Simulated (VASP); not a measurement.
# LaBPd3 (Pm-3m) in VASP: a series of runs, part 3 of 3

VASP 6.6.1. Earlier steps stand in the parts before.

**7. Single point, r2SCAN**

This run uses another cell than the first one, of 15.50 Å³/atom.

POSCAR reads:

```
LaBPd3
1.0
    4.2639519982      0.0000000000      0.0000000000
    0.0000000000      4.2639519982      0.0000000000
    0.0000000000      0.0000000000      4.2639519982
La B Pd
1 1 3
Direct
    0.0000000000      0.0000000000      0.0000000000
    0.5000000000      0.5000000000      0.5000000000
    0.0000000000      0.5000000000      0.5000000000
    0.5000000000      0.0000000000      0.5000000000
    0.5000000000      0.5000000000      0.0000000000
```

INCAR.step1 reads:

```
PREC     = Accurate       # precision mode
ENCUT    = 520            # plane-wave cutoff, eV
ISMEAR   = -1             # smearing method
SIGMA    = 0.1            # smearing width, eV
LREAL    = F              # projectors in reciprocal space
LASPH    = T              # aspherical terms in the spheres
NELM     = 100            # most SCF steps
NBANDS   = 30             # bands
GGA      = PE             # functional
ALGO     = Normal         # electronic algorithm
EDIFF    = 1E-4           # SCF threshold, eV
LWAVE    = T              # write WAVECAR
LCHARG   = F              # write CHGCAR
```

INCAR.step2 reads:

```
PREC     = Accurate       # precision mode
ENCUT    = 520            # plane-wave cutoff, eV
EDIFF    = 1E-6           # SCF threshold, eV
ISMEAR   = -1             # smearing method
SIGMA    = 0.1            # smearing width, eV
LREAL    = F              # projectors in reciprocal space
LASPH    = T              # aspherical terms in the spheres
NELM     = 100            # most SCF steps
ALGO     = Normal         # electronic algorithm
ISIF     = 2              # what is computed and relaxed
LWAVE    = F              # write WAVECAR
LCHARG   = F              # write CHGCAR
METAGGA  = R2SCAN         # meta-GGA
LMIXTAU  = T            
NBANDS   = 30             # bands
ISTART   = 1
```

KPOINTS reads:

```
Automatic mesh
0
Gamma
  6 6 6
```

Potentials or basis: VASP PAW PBE potentials, release 64 (La, B, Pd).

Command:

```console
$ cat potpaw_PBE.64/La/POTCAR potpaw_PBE.64/B/POTCAR potpaw_PBE.64/Pd/POTCAR > POTCAR
$ cp INCAR.step1 INCAR
$ mpirun -np 1 vasp_std > vasp.out
$ cp INCAR.step2 INCAR
$ mpirun -np 1 vasp_std > vasp.out
```

OUTCAR:

```text
PREC = Accurate
   ENCUT = 520
   EDIFF = 1E-6
   ISMEAR = -1
   LREAL = F
   LASPH = T
   NELM = 100
   ISIF = 2
   METAGGA = R2SCAN
   ISTART = 1

 ion  position               nearest neighbor table
   1  0.000  0.000  0.000-   3 3.02   4 3.02   5 3.02   3 3.02   4 3.02   3 3.02   5 3.02   3 3.02
                             4 3.02   5 3.02   4 3.02   5 3.02
   2  0.500  0.500  0.500-   3 2.13   4 2.13   5 2.13   5 2.13   4 2.13   3 2.13
   3  0.000  0.500  0.500-   2 2.13   2 2.13   4 3.02   5 3.02   1 3.02   5 3.02   1 3.02   4 3.02
                             1 3.02   1 3.02   4 3.02   5 3.02   5 3.02   4 3.02
   4  0.500  0.000  0.500-   2 2.13   2 2.13   3 3.02   5 3.02   1 3.02   5 3.02   1 3.02   3 3.02
                             5 3.02   5 3.02   1 3.02   3 3.02   1 3.02   3 3.02
   5  0.500  0.500  0.000-   2 2.13   2 2.13   3 3.02   4 3.02   1 3.02   3 3.02   4 3.02   1 3.02
                             4 3.02   4 3.02   1 3.02   3 3.02   3 3.02   1 3.02

  LATTYP: Found a simple cubic cell.
 ALAT       =     4.2639519982

  Lattice vectors:

 A1 = (   4.2639519982,   0.0000000000,   0.0000000000)
 A2 = (   0.0000000000,   4.2639519982,   0.0000000000)
 A3 = (   0.0000000000,   0.0000000000,   4.2639519982)

Analysis of symmetry for initial positions (statically):
=====================================================================
 Subroutine PRICEL returns:
 Original cell was already a primitive cell.

 Routine SETGRP: Setting up the symmetry group for a
 simple cubic supercell.

 Subroutine GETGRP returns: Found 48 space group operations
 (whereof 48 operations were pure point group operations)
 out of a pool of 48 trial point group operations.

The static configuration has the point symmetry O_h .

Analysis of symmetry for dynamics (positions and initial velocities):
=====================================================================
 Subroutine PRICEL returns:
[... 129 lines left out ...]
     AMIX     =   0.40;   BMIX     =  1.00
     AMIX_MAG =   1.60;   BMIX_MAG =  1.00
  volume/ion in A,a.u.               =      15.50       104.63
  Fermi-wavevector in a.u.,A,eV,Ry     =   1.355439  2.561409 24.996838  1.837216
  Thomas-Fermi vector in A             =   2.482527
   LORBIT       =      0    0 simple, 1 ext, 2 COOP (PROOUT), +10 PAW based schemes
   METAGGA = R2SCAN    functional components
   LHFCALC =     F    Hartree Fock is set to
   AEXX    =    0.0000 exact exchange contribution
   IVDW    =     0    specifies the selected vdW correction
   LEPSILON=     F    determine dielectric tensor
   LRPA    =     F    only Hartree local field effects (RPA)
 non-spin polarized calculation
  energy-cutoff  :      520.00
  volume of cell :       77.52
 maximum number of plane-waves:      2176
 NGX is ok and might be reduce to    32
   NGX = 15   NGY = 15   NGZ = 15

 number of electron      43.9999971 magnetization

 Free energy of the ion-electron system (eV)
  ---------------------------------------------------
  ext. energy  EPLUGINS =         0.00000000
  ---------------------------------------------------
  free energy    TOTEN  =      -108.55977744 eV

  energy without entropy =     -108.43540439  energy(sigma->0) =     -108.49759092

 E-fermi :  11.0216     XC(G=0): -13.2316

 val. band max:       10.9953452217   @ k =   0.3333   0.3333   0.3333
 cond. band min:      11.0399059099   @ k =   0.3333   0.0000   0.0000
 fundamental gap:      0.0445606883
 Fermi energy:        11.0215831029

 k-point     1 :       0.0000    0.0000    0.0000
  band No.  band energies     occupation
      1     -22.8292      2.00000
      2      -6.1432      2.00000
      3      -6.1432      2.00000
      4      -6.1432      2.00000
      5      -0.1193      2.00000
      6       5.1530      2.00000
[... 649 lines left out ...]
     29      13.6305      0.00000
     30      13.6305      0.00000

------------------------ aborting loop because EDIFF is reached ----------------------------------------

  FORCE on cell =-STRESS in cart. coord.  units (eV):
  Direction    XX          YY          ZZ          XY          YZ          ZX
  --------------------------------------------------------------------------------------
  -------------------------------------------------------------------------------------
  Total        7.1909342      7.1909342      7.1909342      0.0000000      0.0000000      0.0000000
  in kB      148.6137436    148.6137436    148.6137436      0.0000000      0.0000000      0.0000000
  external PRESSURE =     148.6137436 kB  Pullay stress =       0.0000000 kB

 VOLUME and BASIS-vectors are now :
 -----------------------------------------------------------------------------
  energy-cutoff  :      520.00
  volume of cell :       77.52
      direct lattice vectors                 reciprocal lattice vectors
     4.263951998  0.000000000  0.000000000     0.234524216  0.000000000  0.000000000
     0.000000000  4.263951998  0.000000000     0.000000000  0.234524216  0.000000000
     0.000000000  0.000000000  4.263951998     0.000000000  0.000000000  0.234524216

 POSITION                                       TOTAL-FORCE (eV/Angst)
 -----------------------------------------------------------------------------------
      0.00000      0.00000      0.00000         0.000000      0.000000      0.000000
      2.13198      2.13198      2.13198         0.000000      0.000000      0.000000
      0.00000      2.13198      2.13198         0.000000      0.000000      0.000000
      2.13198      0.00000      2.13198         0.000000      0.000000      0.000000
      2.13198      2.13198      0.00000         0.000000      0.000000      0.000000
 -----------------------------------------------------------------------------------
    total drift:                                0.000000      0.000000     -0.000000

  FREE ENERGIE OF THE ION-ELECTRON SYSTEM (eV)
  ---------------------------------------------------
  free  energy   TOTEN  =      -108.5597774432 eV

  energy  without entropy=     -108.4354043914  energy(sigma->0) =     -108.49759092
```

OSZICAR.step1:

```text
N       E                     dE             d eps       ncg     rms          rms(c)
DAV:   1     0.338805267538E+03    0.33881E+03   -0.19099E+04  1328   0.219E+03
DAV:   2     0.201051856075E+02   -0.31870E+03   -0.28586E+03  1372   0.359E+02
DAV:   3    -0.283931792348E+02   -0.48498E+02   -0.44109E+02  1600   0.125E+02
DAV:   4    -0.320318502660E+02   -0.36387E+01   -0.35706E+01  2258   0.362E+01
DAV:   5    -0.321276742378E+02   -0.95824E-01   -0.94659E-01  1728   0.462E+00    0.181E+01
DAV:   6    -0.301358150419E+02    0.19919E+01   -0.24468E+01  1832   0.328E+01    0.699E+00
DAV:   7    -0.297288585073E+02    0.40696E+00   -0.34701E+00  1972   0.150E+01    0.442E+00
DAV:   8    -0.297026075798E+02    0.26251E-01   -0.24315E-01  1900   0.305E+00    0.150E+00
DAV:   9    -0.296916379281E+02    0.10970E-01   -0.68527E-02  2030   0.219E+00    0.358E-01
DAV:  10    -0.296930760691E+02   -0.14381E-02   -0.70363E-03  1826   0.447E-01    0.153E-01
DAV:  11    -0.296941661240E+02   -0.10901E-02   -0.35952E-03  1844   0.284E-01    0.660E-02
DAV:  12    -0.296941898922E+02   -0.23768E-04   -0.33573E-04  1552   0.775E-02
   1 F= -.29694190E+02 E0= -.29628381E+02  d E =-.131619E+00
```

Wall time 2.3 min (1 thread of Intel Xeon (Emerald Rapids), shared host); peak memory 0.23 GiB.

Results:

- Free energy: -108.5598 eV
- Pressure: 14.9 GPa
- Band gap on the k mesh: zero (bands 22 and 23 overlap by 1.77 eV)

Levels at points of the mesh, in eV from the Fermi level:
```tsv
k point	band 18	band 19	band 20	band 21	band 22	band 23	band 24	band 25	band 26	band 27
(0.00, 0.00, 0.00)	-1.97	-1.97	-1.97	-1.61	-1.61	-1.61	1.97	1.97	2.32	2.32
(0.50, 0.00, 0.00)	-3.23	-2.90	-2.86	-1.97	0.16	0.16	1.61	2.18	2.54	2.54
(0.50, 0.50, 0.00)	-3.47	-3.26	-3.08	-1.57	-0.26	-0.26	1.97	1.97	2.42	2.61
(0.50, 0.50, 0.50)	-2.17	-2.17	-2.17	0.15	0.15	0.15	1.60	1.60	1.60	2.59
```

Caveat: the cell stands under pressure; the PAW data sets were made with another functional, which shifts forces and pressure a little; spin-orbit coupling is left out, which moves the levels of the heavy elements.

**8. The runs side by side**

```tsv
cell	gap on the mesh (eV)	pressure (GPa)
a = 4.193 Å, 5 atoms	none	26.1
a = 4.121 Å, 5 atoms	none	40.7
a = 4.366 Å, 5 atoms	none	2.6
a = 4.298 Å, 5 atoms	none	10.2
a = 4.083 Å, 5 atoms	none	49.6
a = 4.264 Å, 5 atoms	none	14.9
```

Alike in all rows: task single point; level r2SCAN; potentials or basis VASP PAW PBE potentials, release 64 (La, B, Pd); no spin polarisation; k mesh 6 × 6 × 6; cutoff (eV) 520; smearing fermi-dirac 0.1 eV.

Caveats: the PAW data sets were made with another functional, which shifts forces and pressure a little; spin-orbit coupling is left out, which moves the levels of the heavy elements; the cell stands under pressure (at least some runs).

Absolute energies hang on the potentials; compare differences alone.

The gap in the log of VASP goes by the Fermi energy; the results here count the filled bands.